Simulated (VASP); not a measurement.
Energy against volume of BaZrO$_{3}$ (cubic perovskite). All values below come from AM05 GGA, VASP's PBE PAW potentials (set 64) (plane waves; VASP 6.6.1).

```
V (Å³/atom)  E (eV/atom)
-----------  -----------
13.897          -8.46043
14.341          -8.48316
14.784          -8.49034
15.228          -8.48436
15.672          -8.46720
```

Q: Fit a third-order Birch-Murnaghan equation of state.

A: 
```json
{
  "volume_per_atom": "14.79 Å^3/atom",
  "bulk_modulus": "158 GPa",
  "pressure_derivative_of_the_bulk_modulus": "4.50",
  "lattice_constant_a": "4.198 Å"
}
```

Measured: bulk modulus 189 GPa (computed value off by -16.5 %), as given by M. Sepliarsky et al., Physical Review B (2023), arXiv:2212.03924; a 4.191 Å (computed value off by +0.2 %), as given by Evaestov et al., (2010), arXiv:1010.1170. The calculation is for a static lattice, while the measured values hold thermal and zero-point effects. These soften and expand the crystal, so they don't explain why the measured bulk modulus is higher and the measured a smaller. Measured bulk moduli of BaZrO$_{3}$ also scatter widely, so this one difference is no firm test of the functional.

The compound is BaZrO3 in the cubic perovskite structure. It was relaxed first.
